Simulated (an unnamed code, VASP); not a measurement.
# Cross-check of Si25O48 (start site: Si_i (8-fold void)) between VASP and the unnamed code

One calculation is typed for both programs; each brings its own data sets. How far apart do they land? The cell is taken from a series of runs on this material, whose earlier steps may have relaxed, scaled, displaced or heated it; both programs get it as it stands.

Program: the unnamed code. Level of theory: plane waves, with VASP 6.6.1 beside it; HSE06. Results are calculated unless marked as measured.

## 1. The structure

The cell holds 73 atoms: 25 Si and 48 O. Cell: a = 9.842 Å, b = 9.842 Å, c = 10.833 Å, α = 90.0°, β = 90.0°, γ = 120.0°. It derives from SiO2 (SiO2 (P3_121)). Nearest the centre at fractional (1.000, 0.173, 0.083): Si25 at 0.27 Å, O28 at 2.07 Å, O61 at 2.07 Å, Si1 at 2.35 Å, Si15 at 2.35 Å, O29 at 2.52 Å, O63 at 2.52 Å, O32 at 2.76 Å.

Coordinates:

```
Si O
1.0
     9.84220    0.00000    0.00000
    -4.92110    8.52360    0.00000
     0.00000    0.00000   10.83307
Si O
25 48
Direct
  0.25292 0.26412 0.00390
  0.98750 0.23109 0.34530
  0.24220 0.99000 0.16898
  0.25893 0.26362 0.50159
  0.01202 0.24332 0.82147
  0.23412 0.00346 0.66803
  0.26560 0.75280 0.99869
  0.99865 0.73404 0.33177
  0.25102 0.50139 0.16906
  0.26817 0.77523 0.49693
  0.00089 0.73521 0.83501
  0.23223 0.50758 0.66271
  0.74856 0.25015 0.99772
  0.49550 0.22803 0.33747
  0.74661 0.01096 0.16291
  0.76731 0.27512 0.50407
  0.49528 0.24360 0.83225
  0.74061 0.00444 0.66516
  0.75733 0.74759 0.99782
  0.50425 0.74811 0.33455
  0.73397 0.48695 0.16807
  0.76541 0.76907 0.49875
  0.50404 0.73230 0.82928
  0.73135 0.50683 0.66986
  0.99980 0.20055 0.08340
  0.12226 0.20193 0.39781
  0.33238 0.43756 0.07598
  0.07438 0.34657 0.21730
  0.22674 0.12438 0.10165
  0.36490 0.06158 0.28247
  0.41793 0.29097 0.43777
  0.16425 0.23677 0.86410
  0.28103 0.42458 0.55746
  0.06440 0.38501 0.72576
  0.20126 0.13489 0.60967
  0.36984 0.07807 0.77091
  0.42198 0.29133 0.94288
  0.13555 0.71010 0.39056
  0.29981 0.90840 0.06999
  0.07224 0.86351 0.22383
  0.19821 0.60988 0.09757
  0.35664 0.58166 0.28746
  0.43409 0.81026 0.44174
  0.13449 0.70491 0.89246
  0.29011 0.93424 0.55683
  0.07461 0.86806 0.72931
  0.21007 0.64441 0.60411
  0.36822 0.57612 0.76505
  0.42697 0.78225 0.93844
  0.63131 0.20768 0.40174
  0.80138 0.41148 0.06917
  0.57259 0.35500 0.22829
  0.66723 0.10502 0.09086
  0.83523 0.07230 0.30271
  0.93515 0.32043 0.44100
  0.64289 0.22475 0.87933
  0.78945 0.43409 0.56269
  0.56544 0.37592 0.72507
  0.71853 0.14330 0.60928
  0.87725 0.07942 0.76895
  0.92514 0.27193 0.94944
  0.62970 0.70802 0.39586
  0.77274 0.89739 0.06517
  0.57752 0.86915 0.22391
  0.69977 0.60838 0.09680
  0.86506 0.57014 0.27432
  0.92491 0.79314 0.43747
  0.63462 0.69646 0.88433
  0.79831 0.93338 0.55709
  0.58160 0.87276 0.72895
  0.70938 0.64387 0.60994
  0.86399 0.57436 0.77623
  0.92730 0.79109 0.94296
```

## 2. The unnamed code: single point, HSE06

The unnamed code runs on its PAW soft_1 files.

A single point takes one fixed geometry, so differences don't come from the geometry; what else differs is listed under the comparison.

input.yaml reads:

```yaml
crystal:
  checkpoint: "../q0.hrelax.run"
  host: checkpoint
basis:
  ecutwfc: 420
  xc_grid: 2
hamiltonian:
  xc: hse06
  pseudopotentials: { kind: paw, paw: { folder: soft_1 } }
kpoints:
  mp_grid: { grid: [1, 1, 1] }
scf:
  occupations: { method: fermi_dirac, width: 0.01 }
  max_iter: 60
output:
  forces: true
  charged_corrections:
    epsilon: [2.49, 2.49, 2.52]
    static_epsilon: [4.64, 4.64, 4.86]
    defect_position: [1.0, 0.173476, 0.083333]
  eigenvalues: true
  eigenstates: { localisation: true }
  populations: true
checkpoint:
  read: "../q0.hrelax.run"
  write: "../q0.hyb.run"
  compress: false
  write_wavefunctions: false
  write_every: 100000
```

The run is started by

```
$ dft run input.yaml --threads 8 --pin off --max-ram 18841MiB --backend cpu --events-out ev --progress --plain --runs-dir out
```

Numbers of over 12 decimals in the logs are rounded to 6 here.

The log of the run:

```text
Warning: checkpoint.read: where the exact-exchange loop starts from the saved orbitals it accepts no state on its first cycle, because this run fills its levels by another recipe than the state's run did (scf.occupations, or the total moment that magnetization.spin_locking.lock_magnetization: hard holds), or the state does not say by which it was filled: a small first step does not show that the loop stands at its own fixed point
crystal.checkpoint: the structure is that of <dir>, a `relax` run, at its step 9: its result, under hse06 at a charge of 0 e; 73 atoms read, 0 with a starting moment; crystal.structure_sha256 for this input is
exact exchange: scf.exx.singularity resolves to wigner_seitz, which cuts the screened interaction at the faces of the exchange supercell's Wigner-Seitz cell, so that each pair interacts once, at the shortest of its separations (the periodic images that this leaves out come, for a point-like exchange hole, to about 0.009 eV on a filled level). The cut falls within the interaction's reach, and what an exchange supercel [...]
Engine: dft, aarch64-unknown-linux-gnu
Pseudopotentials: kind: paw
Pseudopotential: Si, paw, valence charge 4, recommended cutoff 420 eV (normal), soft_1/Si.paw
Pseudopotential: O, paw, valence charge 6, recommended cutoff 420 eV (normal), soft_1/O.paw
Functional definition: HSE06
  parameter a = 0.25
  parameter omega = 0.11/bohr
  exchange = pbe_x - a*pbe_x_sr(omega) + a*exact_x_sr(omega)
  correlation = pbe_c
Crystal: 73 atoms, lattice volume = 908.797 Å³
Basis set: ecut = 420 eV, 17845 PW (Γ), exchange–correlation on 144×144×150 points (8 copies of the dense FFT grid, shifted against one another)
Bands: 267, of which v1, the nominal top of the filled ones, is band 194 counted from 1 (193 counted from 0)
Symmetry: 1 space group operations
Space group: P1 (ITA 1), of the structure as read, at distance tolerance 9.7e-5 Å
k-points: 1
Non-local potential: Si, projectors of the file, l = 0: 2, l = 1: 2, l = 2: 1
Non-local potential: O, projectors of the file, l = 0: 2, l = 1: 2, l = 2: 1
PAW form: soft (Blöchl's): semilocal exchange-correlation on the pseudo side does not see the compensation charge
PAW frozen core: Si, regenerated for the run's functional, and the local potential with it (the file was generated under x = pbe(κ = 0.804, μ = 0.219515), c = pbe(β = 0.066725))
PAW frozen core: O, regenerated for the run's functional, and the local potential with it (the file was generated under x = pbe(κ = 0.804, μ = 0.219515), c = pbe(β = 0.066725))
PAW one-centre angular grid: Si, 110 points (default); XC on 64 Gauss nodes
PAW one-centre angular grid: O, 110 points (default); XC on 96 Gauss nodes
Initial density: read from a saved state, or passed on in memory by an earlier SCF of this step, an earlier step, the calling program or the single point that the run made first
Stability of the state it starts from, as read at its close in the unpolarized treatment: not read, because the functional holds exact exchange (a hybrid, or Hartree-Fock), whose exchange loop this test does not read (fock_operator)
Initial wavefunctions: those read from a saved state, or passed on in memory by an earlier step or the calling program
Functional: x = pbe(κ = 0.804, μ = 0.219515) + 0.25 (exact − pbe) at short range (hse, ω = 0.207870 Å⁻¹), c = pbe(β = 0.066725); HSE06 as pw.x's `hse` composes it (authors' and Libxc's form: `xc: wpbeh`)
Exchange kernel: α = 0.2500, screened, ω = 0.2079 Å⁻¹, Wigner–Seitz truncation, v(0) = 892.1128 eV·Å³, q-mesh 1×1×1, nearest image of the exchange supercell L = 9.84 Å, pair-density grid 45×45×54, without the augmentation charges, whose exchange is taken in its separable form (sized by the pseudopotential files, 60×60×75 at the most), smooth part of the exchange summed in real space on grids 45×48×48 (short range) and 39×42×54 (long range)
Frozen-core exchange: fock
[...]
E_xc         = -3936.735490
  E_vxc        = -4502.663026  (∫ρ·V_xc dr)
  E_exx        = -1112.468654  (= α·E_x^exact, valence–valence)
  E_paw        = -20513.346225  (= ΣΔE_a)
  E_vpaw       = -1842.293279  (= ΣTr[D̂ρ^β])
  E_aug_tail   = 0.039542  (compensation charges beyond the density's cutoff)
  E_ewald      = -15365.364677
  E_core_change = -2.757580  (= ΣΔE_core)
  E_smearing   = -0.000000  (= −TS)
  E_closure    = 0.000000  (closes the sum)
  Σ components = -43215.936464   (vs F -43215.936464, Δ=0.00e0)
--- Forces (eV/Å), atoms counted from 1 ---
  atom   1  Si    -0.01200670    -0.00429472     0.00868437
  atom   2  Si    -0.00306449     0.00149000    -0.01410822
  atom   3  Si    -0.00784429     0.00481427    -0.00100382
  atom   4  O      0.00527183     0.00358437     0.00378124
  atom   5  O      0.00316884     0.00750721     0.00327290
  atom   6  O      0.00475300     0.00627801     0.01281340
  atom   7  O      0.00067599     0.00221283     0.00130284
  atom   8  O      0.00129010     0.00256905     0.00014940
  atom   9  O     -0.00027393    -0.00032816     0.00068987
  atom  10  Si    -0.00620160     0.00257017     0.00120797
  atom  11  Si     0.00121455     0.00201731     0.01465237
  atom  12  Si    -0.00085597     0.00480910     0.00237683
  atom  13  O      0.00114997     0.00001574    -0.00470582
  atom  14  O      0.00088145     0.00096500     0.00209545
  atom  15  O      0.00008636     0.00434082    -0.00446296
  atom  16  O      0.00170918    -0.00367324     0.00125432
  atom  17  O     -0.00126614    -0.00319213    -0.00344640
  atom  18  O      0.00222449    -0.00137833    -0.00288479
  atom  19  Si     0.00396444    -0.00042623    -0.00097149
  atom  20  Si     0.00195641    -0.00088219    -0.00444728
  atom  21  Si    -0.00476848    -0.01374591    -0.00610942
  atom  22  O      0.00020559    -0.00006265     0.00041418
  atom  23  O      0.00192424     0.00000194    -0.00367484
  atom  24  O      0.00388998    -0.00452896     0.00223924
[...]
atom  66  Si    -0.00287092    -0.00205817     0.00411137
  atom  67  O     -0.00293137    -0.00025267    -0.00090998
  atom  68  O      0.00230087    -0.00294161    -0.00077130
  atom  69  O      0.00093002     0.00045054    -0.00137421
  atom  70  O     -0.00049848    -0.00198874     0.00136509
  atom  71  O     -0.00006869    -0.00062758    -0.00068087
  atom  72  O      0.00167715    -0.00607895    -0.00230465
  atom  73  Si     0.00154667    -0.00674322     0.00014839
  max |Σ_I F_I| component: 8.99e-5 eV/Å
--- Band table (eV) ---
  k-point 0: bands = [... 190 lower, 1.6006, 1.6790, 2.8760, 5.0018, 8.9589, 9.4890, 9.7953, 11.2431, ... 69 higher]
--- Löwdin populations: 73 sites ---
  site symbol       q [e]
     0     Si      2.4432
     1     Si      2.2298
     2     Si      2.2118
     3      O      6.7833
     4      O      6.7695
     5      O      6.7172
     6      O      6.7991
     7      O      6.7854
     8      O      6.7854
     9     Si      2.2013
    10     Si      2.2297
    11     Si      2.2032
    12      O      6.7764
    13      O      6.7856
    14      O      6.7724
    15      O      6.7864
    16      O      6.7888
    17      O      6.7904
    18     Si      2.2012
    19     Si      2.2056
    20     Si      2.2281
    21      O      6.7903
    22      O      6.7818
    23      O      6.7919
[...]
65     Si      2.2048
    66      O      6.7854
    67      O      6.7864
    68      O      6.7854
    69      O      6.7889
    70      O      6.7903
    71      O      6.7919
    72     Si      3.5288
  spilling = 0.013944 (of n_electrons = 388.000000)
```

Run time: 35 s. Hardware: 8 threads of Arm Neoverse V2, shared host; peak memory 2.2 GiB.

## 3. VASP: single point, HSE06

The same cell, functional, mesh and smearing now go to VASP, with its own data sets.

Lines of VASP's logs that name or quote its potential files are left out.

The run reads the wave functions of an earlier VASP run, which isn't shown here.

INCAR reads:

```
SYSTEM = Si25O48
PREC = Accurate
ENCUT = 520
EDIFF = 1E-06
NELM = 100
ISMEAR = -1
SIGMA = 0.01
LREAL = Auto
ALGO = Normal
LHFCALC = .TRUE.
AEXX = 0.25
GGA = PE
HFSCREEN = 0.208
LASPH = .TRUE.
NBANDS = 245
PRECFOCK = Fast
LORBIT = 11
LWAVE = .FALSE.
LCHARG = .FALSE.
ISIF = 2
```

POSCAR reads:

```
Si25O48
1.0
    9.8422041343      0.0000000000      0.0000000000
   -4.9211020672      8.5235988096      0.0000000000
    0.0000000000      0.0000000000     10.8330695259
Si O
25 48
Direct
    0.2529196628      0.2641160136      0.0038997327
    0.9875032991      0.2310896973      0.3452970534
    0.2421992758      0.9900049523      0.1689790334
    0.2589322536      0.2636200254      0.5015883636
    0.0120207751      0.2433223370      0.8214697012
    0.2341232808      0.0034560711      0.6680259359
    0.2655995656      0.7527957933      0.9986892127
    0.9986466355      0.7340365090      0.3317745066
    0.2510173761      0.5013916038      0.1690585946
    0.2681699120      0.7752322453      0.4969335011
    0.0008887617      0.7352133606      0.8350077263
    0.2322291581      0.5075751773      0.6627066574
    0.7485628480      0.2501493970      0.9977160881
    0.4955021969      0.2280292553      0.3374731990
    0.7466055700      0.0109571291      0.1629137626
    0.7673124953      0.2751216855      0.5040654519
    0.4952814457      0.2436001403      0.8322485699
    0.7406145248      0.0044353421      0.6651595543
    0.7573293744      0.7475897222      0.9978189284
    0.5042505109      0.7481142277      0.3345520605
    0.7339686977      0.4869523117      0.1680652398
    0.7654100504      0.7690732894      0.4987466142
    0.5040383244      0.7322975396      0.8292805083
    0.7313530880      0.5068277275      0.6698630084
    0.9997977421      0.2005454032      0.0834025859
    0.1222604850      0.2019312078      0.3978102819
    0.3323756029      0.4375623569      0.0759795835
    0.0743779715      0.3465729545      0.2173038823
    0.2267433229      0.1243826518      0.1016476392
    0.3649009758      0.0615810632      0.2824746464
    0.4179339213      0.2909652413      0.4377743016
    0.1642532074      0.2367715014      0.8641033061
    0.2810284801      0.4245786706      0.5574614970
    0.0643976779      0.3850128331      0.7257620225
    0.2012632938      0.1348906736      0.6096745283
    0.3698382833      0.0780719125      0.7709079417
    0.4219757512      0.2913329040      0.9428803620
    0.1355525534      0.7100953703      0.3905581218
    0.2998119522      0.9084043326      0.0699945502
    0.0722388630      0.8635062855      0.2238266247
    0.1982137675      0.6098822314      0.0975668934
    0.3566369287      0.5816574328      0.2874624132
    0.4340937620      0.8102572013      0.4417419346
    0.1344850339      0.7049148289      0.8924593878
    0.2901082894      0.9342385522      0.5568271063
    0.0746133440      0.8680618070      0.7293113671
    0.2100711379      0.6444093191      0.6041112051
    0.3682153121      0.5761152882      0.7650457253
    0.4269743657      0.7822499605      0.9384378297
    0.6313113042      0.2076781163      0.4017399208
    0.8013829864      0.4114760430      0.0691695480
    0.5725871800      0.3550000349      0.2282871009
    0.6672333855      0.1050236142      0.0908552615
    0.8352333771      0.0723021878      0.3027141730
    0.9351501059      0.3204325421      0.4409991586
    0.6428894959      0.2247501323      0.8793323637
    0.7894528621      0.4340937341      0.5626892006
    0.5654418149      0.3759246694      0.7250724842
    0.7185284927      0.1433000925      0.6092801610
    0.8772521081      0.0794153855      0.7689545383
    0.9251429452      0.2719260763      0.9494401307
    0.6297012535      0.7080173179      0.3958632487
    0.7727364134      0.8973876978      0.0651735898
    0.5775222424      0.8691501222      0.2239129273
    0.6997669260      0.6083807783      0.0968028888
    0.8650615248      0.5701419897      0.2743163789
    0.9249072851      0.7931418847      0.4374745124
    0.6346241719      0.6964583623      0.8843262349
    0.7983120476      0.9333846966      0.5570871536
    0.5816013835      0.8727627844      0.7289516209
    0.7093844292      0.6438660117      0.6099430386
    0.8639864706      0.5743601484      0.7762271600
    0.9272982053      0.7910930735      0.9429582556
```

KPOINTS reads:

```
Automatic mesh
0
Gamma
1 1 1
0 0 0
```

The projector-augmented-wave data sets are Si and O (PBE family, release 64).

The run is started by

```
$ export OMP_NUM_THREADS=3
$ mpirun -np 1 vasp_gam
```

The log of the run:

```text
[banner, memory and clock lines left out]
running    1 mpi-ranks, on    1 nodes
[...]
Offloading initialized ...    1 GPUs detected
[...]
LDA part: xc-table for (Slater+PW92), standard interpolation
 found WAVECAR, reading the header
 POSCAR, INCAR and KPOINTS ok, starting setup
[...]
reading WAVECAR
 the WAVECAR file was read successfully
 initial charge from wavefunction
 entering main loop
       N       E                     dE             d eps       ncg     rms          rms(c)
DAV:   1    -0.699495254610E+03   -0.69950E+03   -0.11666E+01   556   0.872E+00    0.158E+01
DAV:   2    -0.699588219383E+03   -0.92965E-01   -0.48330E-01   580   0.146E+00    0.115E+01
DAV:   3    -0.699550889279E+03    0.37330E-01   -0.41479E-02   580   0.437E-01    0.692E+00
DAV:   4    -0.699542664111E+03    0.82252E-02   -0.14463E-02   580   0.235E-01    0.396E+00
[...]
DAV:   9    -0.699539003056E+03    0.18517E-04   -0.18537E-05   588   0.128E-02    0.234E-01
DAV:  10    -0.699538999883E+03    0.31729E-05   -0.58380E-06   580   0.768E-03    0.133E-01
DAV:  11    -0.699539000295E+03   -0.41189E-06   -0.18768E-06   388   0.477E-03
   1 F= -.69953900E+03 E0= -.69953900E+03  d E =-.135713E-11
```

OUTCAR, selected parts (step 3):

```text
  Total        5.1500302     12.5135070     15.3669542     -6.4033617      2.1095993      3.6323380
  in kB        9.0793228     22.0608745     27.0914020    -11.2889024      3.7191497      6.4036846
  external PRESSURE =      19.4105331 kB  Pullay stress =       0.0000000 kB

 POSITION                                       TOTAL-FORCE (eV/Angst)
 -----------------------------------------------------------------------------------
      1.18955      2.25122      0.04225         0.019763     -0.010348      0.017962
      8.58199      1.96972      3.74063         0.032360      0.033280     -0.020130
     -2.48814      8.43841      1.83056        -0.005767      0.005547     -0.012189
      1.25116      2.24699      5.43374        -0.003740      0.020995     -0.004308
     -1.07910      2.07398      8.89904        -0.043191     -0.013436      0.020222
      2.28728      0.02946      7.23677        -0.022927      0.003683     -0.000323
     -1.09050      6.41653     10.81887         0.012400      0.012744     -0.001068
      6.21662      6.25663      3.59414         0.004272     -0.024049      0.003186
      0.00316      4.27366      1.83142        -0.047172     -0.020544      0.037109
     -1.17561      6.60777      5.38332         0.007143      0.015016     -0.001658
     -3.60931      6.26666      9.04570         0.019105     -0.017775     -0.001670
     -0.21218      4.32637      7.17915        -0.015108     -0.002141     -0.006048
      6.13650      2.13217     10.80833         0.038130      0.030607     -0.037383
      3.75468      1.94363      3.65587         0.004943     -0.011544      0.002295
[...]
-----------------------------------------------------------------------------------
    total drift:                               -0.021644      0.023820      0.001849

  FREE ENERGIE OF THE ION-ELECTRON SYSTEM (eV)
  ---------------------------------------------------
  free  energy   TOTEN  =      -699.5390002947 eV

  energy  without entropy=     -699.5390002947  energy(sigma->0) =     -699.53900029

[... 3 further parts left out ...]
[key lines of the parts left out:]
E-fermi :   3.8158
```

The k-mesh is coarse for exact exchange; levels may shift by about 0.1 eV on a finer one.

## 4. Comparison

Known differences besides the potentials themselves: exact exchange at q = 0 is treated differently, which shows on coarse meshes; VASP keeps PBE cores, the unnamed code makes them for the functional; the cutoff is 420 eV in the unnamed code and 520 eV in VASP (PREC = Accurate, projectors in real space); VASP takes a coarser grid for exact exchange (PRECFOCK = Fast). Total energies have different zeros and are not compared.

Compared:

```
              quantity  unnamed  VASP  difference
gap on the k mesh (eV)   3.957  3.973      -0.016
```

The largest component of a force difference here is 44 meV/Å. A gap on the mesh is an upper bound, since the band edges may lie between its points.

## 5. Summary of results

* r.m.s. force difference (single point, HSE06): 17 meV/Å

What this shows: The r.m.s. force difference is 17 meV/Å (single point, HSE06), beyond the 12 meV/Å picked in this series as the mark of a large difference. What causes the difference of the single point, HSE06 pair stays open here. How closely two codes agree says nothing of how well the functional describes the real material.

[Lines on the potential files, build, host, timing and source positions are cut from VASP's logs without a mark.]

[Logs are printed without paths, hosts, clocks, repeated set-up lines and the standing remarks that a program may print on its own settings, such as how far it seeks lower states.]

[Hosts, paths, dates, database ids (printed as entryN), source tags and the programs' standing remarks are cut or masked in the printed files.]

[VASP runs that did not converge can be left out without a line of their own.]
